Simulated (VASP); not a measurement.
**BiPt: single point with PBEsol**

Crystal: BiPt.

```
Bi Pt
1.0
     4.35012    0.00000    0.00000
    -2.17506    3.76731    0.00000
     0.00000    0.00000    5.51624
Bi Pt
2 2
Direct
  0.33333 0.66667 0.25000
  0.66667 0.33333 0.75000
  0.00000 0.00000 0.00000
  0.00000 0.00000 0.50000
```

```
Program                : VASP 6.6.1
Task                   : single point
Functional             : PBEsol
Potentials or basis    : VASP PAW PBE potentials, release 64 (Bi_d, Pt)
Cutoff                 : 520 eV
k mesh                 : 6 × 6 × 4
Occupations            : fermi-dirac, width 0.05 eV
Spin                   : no spin polarisation
Dipole correction      : no
Further INCAR settings : ALGO = Normal; EDIFF = 1e-06; NBANDS = 33
```

```yaml
Pressure: 0.0 GPa
Band_gap_on_the_k_mesh: zero (band 25 reaches 11.45 eV, above the bottom of band 26 at 7.55 eV)
```

Levels at points of the mesh, in eV from the Fermi level:
```tsv
k point	band 21	band 22	band 23	band 24	band 25	band 26	band 27	band 28	band 29	band 30
(0.00, 0.00, 0.00)	-1.53	-1.53	0.36	0.36	1.17	1.85	2.34	2.93	3.53	3.53
(0.50, 0.00, 0.00)	-2.50	-2.48	-2.19	-1.64	-1.51	-1.29	2.29	4.27	4.30	4.59
(0.00, 0.00, 0.50)	-2.96	-2.96	-1.59	-1.59	2.52	2.52	2.52	2.52	4.80	4.80
(0.50, 0.00, 0.50)	-2.69	-2.69	-2.55	-2.55	0.74	0.74	1.29	1.29	4.53	4.53
```

It took 40 s on 1 thread of Intel(R) Xeon(R) Platinum 8488C (Sapphire Rapids), with other jobs on the host, peak memory 0.22 GiB.

Caveat: the PAW data sets were made with another functional, which shifts forces and pressure a little; spin-orbit coupling is left out, which moves the levels of the heavy elements.
